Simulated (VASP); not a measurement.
# ScZn (Pm-3m) in VASP: a series of runs, part 2 of 2

VASP 6.6.1. Earlier steps stand in the parts before.

**3. Relaxation of cell and atoms, r2SCAN**

This run uses another cell than the first one, of 18.80 Å³/atom, 1.019 times its volume.

POSCAR

```
ScZn
1.0
    3.3500000000      0.0000000000      0.0000000000
    0.0000000000      3.3500000000      0.0000000000
    0.0000000000      0.0000000000      3.3500000000
Sc Zn
1 1
Direct
    0.0000000000      0.0000000000      0.0000000000
    0.5000000000      0.5000000000      0.5000000000
```

INCAR.step1

```
PREC = Accurate
ENCUT = 600
ISMEAR = 0
SIGMA = 0.1
LREAL = F
LASPH = T
NELM = 100
GGA = PE
ALGO = Normal
EDIFF = 1E-4
LWAVE = T
LCHARG = F
```

INCAR.step2

```
PREC = Accurate
ENCUT = 600
EDIFF = 1E-7
ISMEAR = 0
SIGMA = 0.1
LREAL = F
LASPH = T
NELM = 100
ALGO = Normal
ISIF = 3
LWAVE = F
LCHARG = F
METAGGA = R2SCAN
LMIXTAU = T
IBRION = 2
NSW = 80
EDIFFG = -0.03
ISTART = 1
```

KPOINTS

```
regular mesh
0
Gamma
  7 7 7
```

Potentials or basis: VASP PAW PBE potentials, release 64 (Sc_sv, Zn).

Started as:

```bash
> cat potpaw_PBE.64/Sc_sv/POTCAR potpaw_PBE.64/Zn/POTCAR > POTCAR
> cp INCAR.step1 INCAR
> mpirun -np 1 vasp_std > vasp.out
> cp INCAR.step2 INCAR
> mpirun -np 1 vasp_std > vasp.out
```

OUTCAR:

```text
PREC = Accurate
   ENCUT = 600
   EDIFF = 1E-7
   ISMEAR = 0
   LREAL = F
   LASPH = T
   NELM = 100
   ISIF = 3
   METAGGA = R2SCAN
   IBRION = 2
   NSW = 80
   EDIFFG = -0.03
   ISTART = 1

 ion  position               nearest neighbor table
   1  0.000  0.000  0.000-   2 2.90   2 2.90   2 2.90   2 2.90   2 2.90   2 2.90   2 2.90   2 2.90

   2  0.500  0.500  0.500-   1 2.90   1 2.90   1 2.90   1 2.90   1 2.90   1 2.90   1 2.90   1 2.90

  LATTYP: Found a simple cubic cell.
 ALAT       =     3.3500000000

  Lattice vectors:

 A1 = (   3.3500000000,   0.0000000000,   0.0000000000)
 A2 = (   0.0000000000,   3.3500000000,   0.0000000000)
 A3 = (   0.0000000000,   0.0000000000,   3.3500000000)

Analysis of symmetry for initial positions (statically):
=====================================================================
 Subroutine PRICEL returns:
 Original cell was already a primitive cell.

 Routine SETGRP: Setting up the symmetry group for a
 simple cubic supercell.

 Subroutine GETGRP returns: Found 48 space group operations
 (whereof 48 operations were pure point group operations)
 out of a pool of 48 trial point group operations.

The static configuration has the point symmetry O_h .

Analysis of symmetry for dynamics (positions and initial velocities):
=====================================================================
 Subroutine PRICEL returns:
 Original cell was already a primitive cell.

 Routine SETGRP: Setting up the symmetry group for a
 simple cubic supercell.

 Subroutine GETGRP returns: Found 48 space group operations
 (whereof 48 operations were pure point group operations)
 out of a pool of 48 trial point group operations.

The dynamic configuration has the point symmetry O_h .

 Subroutine INISYM returns: Found 48 space group operations
 (whereof 48 operations are pure point group operations),
 and found     1 'primitive' translations

----------------------------------------------------------------------------------------

                                     Primitive cell

  volume of cell :      37.5954

  direct lattice vectors                    reciprocal lattice vectors
     3.350000000  0.000000000  0.000000000     0.298507463  0.000000000  0.000000000
     0.000000000  3.350000000  0.000000000     0.000000000  0.298507463  0.000000000
     0.000000000  0.000000000  3.350000000     0.000000000  0.000000000  0.298507463

  length of vectors
     3.350000000  3.350000000  3.350000000     0.298507463  0.298507463  0.298507463

  position of ions in fractional coordinates (direct lattice)
     0.000000000  0.000000000  0.000000000
     0.500000000  0.500000000  0.500000000

  ion indices of the primitive-cell ions
   primitive index   ion index
                 1           1
                 2           2

----------------------------------------------------------------------------------------

 KPOINTS: regular mesh

Automatic generation of k-mesh.
 Grid dimensions read from file:
 generate k-points for:    7    7    7

 Generating k-lattice:

  Cartesian coordinates                     Fractional coordinates (reciprocal lattice)
     0.042643923  0.000000000  0.000000000     0.142857143  0.000000000  0.000000000
     0.000000000  0.042643923  0.000000000     0.000000000  0.142857143  0.000000000
     0.000000000  0.000000000  0.042643923     0.000000000  0.000000000  0.142857143

  Length of vectors
     0.042643923  0.042643923  0.042643923

  Shift w.r.t. Gamma in fractional coordinates (k-lattice)
     0.000000000  0.000000000  0.000000000

 Subroutine IBZKPT returns following result:
 ===========================================

 Found     20 irreducible k-points:

 Following reciprocal coordinates:
            Coordinates               Weight
  0.000000  0.000000  0.000000      1.000000
  0.142857  0.000000  0.000000      6.000000
  0.285714  0.000000  0.000000      6.000000
  0.428571  0.000000  0.000000      6.000000
  0.142857  0.142857  0.000000     12.000000
  0.285714  0.142857  0.000000     24.000000
[... 12 lines left out ...]
  0.428571  0.428571  0.285714     24.000000
  0.428571  0.428571  0.428571      8.000000
   k-points           NKPTS =     20   k-points in BZ     NKDIM =     20   number of bands    NBANDS=     15
   number of dos      NEDOS =    301   number of ions     NIONS =      2
   total plane-waves  NPLWV =  21952
   dimension x,y,z NGX =    28 NGY =   28 NGZ =   28
   dimension x,y,z NGXF=    56 NGYF=   56 NGZF=   56
   ions per type =               1   1
   NGX,Y,Z   is equivalent  to a cutoff of  13.90, 13.90, 13.90 a.u.
   NGXF,Y,Z  is equivalent  to a cutoff of  27.79, 27.79, 27.79 a.u.
 SYSTEM =  unknown system
   PREC   = accura    normal or accurate (medium, high low for compatibility)
   ISTART =      1    job   : 0-new  1-cont  2-samecut
   ICHARG =      0    charge: 1-file 2-atom 10-const
   ISPIN  =      1    spin polarized calculation?
   LNONCOLLINEAR =      F non collinear calculations
   LSORBIT =      F    spin-orbit coupling
   LASPH  =      T    aspherical Exc in radial PAW
   ENCUT  =  600.0 eV  44.10 Ry    6.64 a.u.   6.69  6.69  6.69*2*pi/ulx,y,z
   NELM   =    100;   NELMIN=  2; NELMDL=  0     # of ELM steps
   EDIFF  = 0.1E-06   stopping-criterion for ELM
   LREAL  =      F    real-space projection
   EDIFFG = -.3E-01   stopping-criterion for IOM
   NSW    =     80    number of steps for IOM
   IBRION =      2    ionic relax: 0-MD 1-quasi-New 2-CG
   NFREE  =      1    steps in history (QN), initial steepest desc. (CG)
   ISIF   =      3    stress and relaxation
   ISYM   =      2    0-nonsym 1-usesym 2-fastsym
   POTIM  = 0.5000    time-step for ionic-motion
   TEBEG  =    0.0;   TEEND  =   0.0 temperature during run
   PSTRESS=    0.0 pullay stress
   NELECT =      23.0000    total number of electrons
   NUPDOWN=      -1.0000    fix difference up-down
   EMIN   =  10.00;   EMAX   =-10.00  energy-range for DOS
   EFERMI =   0.00;   METHOD = LEGACY
   ISMEAR =     0;   SIGMA  =   0.10  broadening in eV -4-tet -1-fermi 0-gaus
   EFERMI_NEDOS =   21; number of points for ismear=-14 and -15
   IALGO  =     38    algorithm
   IMIX   =      4    mixing-type and parameters
     AMIX     =   0.40;   BMIX     =  1.00
     AMIX_MAG =   1.60;   BMIX_MAG =  1.00
  volume/ion in A,a.u.               =      18.80       126.85
  Fermi-wavevector in a.u.,A,eV,Ry     =   1.389758  2.626263 26.278678  1.931428
  Thomas-Fermi vector in A             =   2.513758
   LORBIT       =      0    0 simple, 1 ext, 2 COOP (PROOUT), +10 PAW based schemes
   METAGGA = R2SCAN    functional components
   LHFCALC =     F    Hartree Fock is set to
   AEXX    =    0.0000 exact exchange contribution
   IVDW    =     0    specifies the selected vdW correction
   LEPSILON=     F    determine dielectric tensor
   LRPA    =     F    only Hartree local field effects (RPA)
 conjugate gradient relaxation of ions
 non-spin polarized calculation
 Gauss-broadening in eV      SIGMA  =   0.10
  energy-cutoff  :      600.00
  volume of cell :       37.60
 maximum number of plane-waves:      1273
 NGX is ok and might be reduce to    28
   NGX = 13   NGY = 13   NGZ = 13

--------------------------------------- Ionic step        1  -------------------------------------------

 number of electron      22.9999990 magnetization

 Free energy of the ion-electron system (eV)
  ---------------------------------------------------
  ext. energy  EPLUGINS =         0.00000000
  ---------------------------------------------------
  free energy    TOTEN  =       -21.11236220 eV

  energy without entropy =      -21.10486634  energy(sigma->0) =      -21.10861427

 E-fermi :   3.6784     XC(G=0): -11.6945

 val. band max:        3.6518970100   @ k =   0.1429   0.0000   0.0000
 cond. band min:       3.6998266538   @ k =   0.1429   0.1429   0.0000
 fundamental gap:      0.0479296439
 Fermi energy:         3.6784355021

 k-point     1 :       0.0000    0.0000    0.0000
  band No.  band energies     occupation
      1     -48.2122      2.00000
      2     -25.7845      2.00000
      3     -25.7845      2.00000
      4     -25.7845      2.00000
      5      -4.4226      2.00000
      6      -3.8033      2.00000
      7      -3.8033      2.00000
      8      -3.4753      2.00000
      9      -3.4753      2.00000
     10      -3.4753      2.00000
     11       3.8594      0.01048
     12       3.8594      0.01048
     13       6.7610      0.00000
     14       6.7610      0.00000
     15       6.7610      0.00000
[... 409 lines left out ...]
  energy  without entropy=      -21.1071457746  energy(sigma->0) =      -21.11078383

--------------------------------------- Ionic step        3  -------------------------------------------

 number of electron      22.9999995 magnetization

 Free energy of the ion-electron system (eV)
  ---------------------------------------------------
  ext. energy  EPLUGINS =         0.00000000
  ---------------------------------------------------
  free energy    TOTEN  =       -21.11466592 eV

  energy without entropy =      -21.10733880  energy(sigma->0) =      -21.11100236

 E-fermi :   3.7753     XC(G=0): -11.7740

 val. band max:        3.7468544357   @ k =   0.1429   0.0000   0.0000
 cond. band min:       3.7954580217   @ k =   0.1429   0.1429   0.0000
 fundamental gap:      0.0486035860
 Fermi energy:         3.7753046952

 k-point     1 :       0.0000    0.0000    0.0000
  band No.  band energies     occupation
      1     -48.0694      2.00000
      2     -25.6411      2.00000
      3     -25.6411      2.00000
      4     -25.6411      2.00000
      5      -4.3923      2.00000
      6      -3.7419      2.00000
      7      -3.7419      2.00000
      8      -3.4015      2.00000
      9      -3.4015      2.00000
     10      -3.4015      2.00000
     11       3.9536      0.01170
     12       3.9536      0.01170
     13       6.9139      0.00000
     14       6.9139      0.00000
     15       6.9139      0.00000
[... 369 lines left out ...]
  FREE ENERGIE OF THE ION-ELECTRON SYSTEM (eV)
  ---------------------------------------------------
  free  energy   TOTEN  =       -21.1146659198 eV

  energy  without entropy=      -21.1073387952  energy(sigma->0) =      -21.11100236

 reached required accuracy - stopping structural energy minimisation
```

OUTCAR.step1:

```text
PREC = Accurate
   ENCUT = 600
   ISMEAR = 0
   LREAL = F
   LASPH = T
[... 575 lines left out ...]
 -----------------------------------------------------------------------------------
      0.00000      0.00000      0.00000         0.000000      0.000000      0.000000
      1.67500      1.67500      1.67500         0.000000      0.000000      0.000000
 -----------------------------------------------------------------------------------
    total drift:                                0.000000      0.000000      0.000000

  FREE ENERGIE OF THE ION-ELECTRON SYSTEM (eV)
  ---------------------------------------------------
  free  energy   TOTEN  =        -8.1240366869 eV

  energy  without entropy=       -8.1143896117  energy(sigma->0) =       -8.11921315
```

It took 2.1 min on 1 thread of Intel Xeon 6975P-C, shared host; peak memory 0.18 GiB.

Results:

| Property | Result |
| --- | --- |
| Free energy | -21.1147 eV |
| Relaxed volume | 18.51 Å³/atom |
| Relaxed cell | a = 3.333 Å, b = 3.333 Å, c = 3.333 Å, α = 90.00°, β = 90.00°, γ = 90.00° |
| Space group after relaxing (to 0.05 Å) | Pm-3m (No. 221) |
| Energy gained by relaxing | 1.2 meV/atom |
| Ionic steps | 3 |
| Pressure after relaxing | 0.1 GPa |

Step by step:
```
step  energy change (eV)  largest force (eV/Å)  pressure (GPa)  volume (Å³)
   1              0.0000                0.0000           -1.20        37.60
   2             -0.0021                0.0000            0.48        36.83
   3             -0.0023                0.0000            0.06        37.01
```

Final structure:
```cif
data_structure
_symmetry_space_group_name_H-M 'P 1'
_symmetry_Int_Tables_number 1
_cell_length_a 3.3326
_cell_length_b 3.3326
_cell_length_c 3.3326
_cell_angle_alpha 90.000
_cell_angle_beta 90.000
_cell_angle_gamma 90.000
_cell_volume 37.01
loop_
_atom_site_label
_atom_site_type_symbol
_atom_site_fract_x
_atom_site_fract_y
_atom_site_fract_z
_atom_site_occupancy
Sc1 Sc 0.00000 0.00000 0.00000 1
Zn1 Zn 0.50000 0.50000 0.50000 1
```

Caveat: the PAW data sets were made with another functional, which shifts forces and pressure a little.
